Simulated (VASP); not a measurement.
A run of VASP 6.6.1:

File INCAR:

```
SYSTEM = Be3Pd
PREC = Accurate ; ENCUT = 600
EDIFF = 1E-6 ; ISMEAR = 1
SIGMA = 0.2 ; LREAL = .FALSE.
LASPH = .TRUE. ; NELM = 60
ALGO = Fast ; ISIF = 3
LWAVE = .FALSE. ; LCHARG = .FALSE.
GGA = PE ; IBRION = 2
NSW = 60 ; EDIFFG = -0.01
```

KPOINTS

```
Automatic mesh
0
G
  8 8 4
  0 0 0
```

The input POSCAR:

```
Be3Pd
1.0
   -0.0189500900     -3.3285826200     -0.0196936300
   -3.3371524500     -0.0189500900      0.0063415000
    0.0137566800     -0.0427216000     -7.1502912300
Be Pd
6 2
Direct
    0.0014963200      0.5011559000      0.2505696000
    0.5001995200      0.0044928300      0.7491558700
    0.5026249500      0.9993160800      0.2503958900
    0.0001208400      0.4982859400      0.7514298300
    0.5009193500      0.5006268300      0.9978597000
    0.9978490200      0.9998484900      0.4999836600
    0.4963344100      0.5001981000      0.5019032200
    0.0004555900      0.9960758300      0.9987022200
```

Potentials or basis: VASP PAW PBE potentials, release 64 (Be, Pd).

Launch:

```bash
$ cat potpaw_PBE.64/Be/POTCAR potpaw_PBE.64/Pd/POTCAR > POTCAR
$ mpirun -np 1 vasp_std > vasp.out
```

Hardware: 1 thread of Intel(R) Xeon(R) Platinum 8488C (Sapphire Rapids) (shared host).

**Question.** Estimate the wall time of this run.

**Answer.** Run time: 18 min on 1 thread of Intel(R) Xeon(R) Platinum 8488C (Sapphire Rapids) (shared host), peak memory 0.39 GiB. Counts: scf iterations 63, k points 132, ion steps 10.
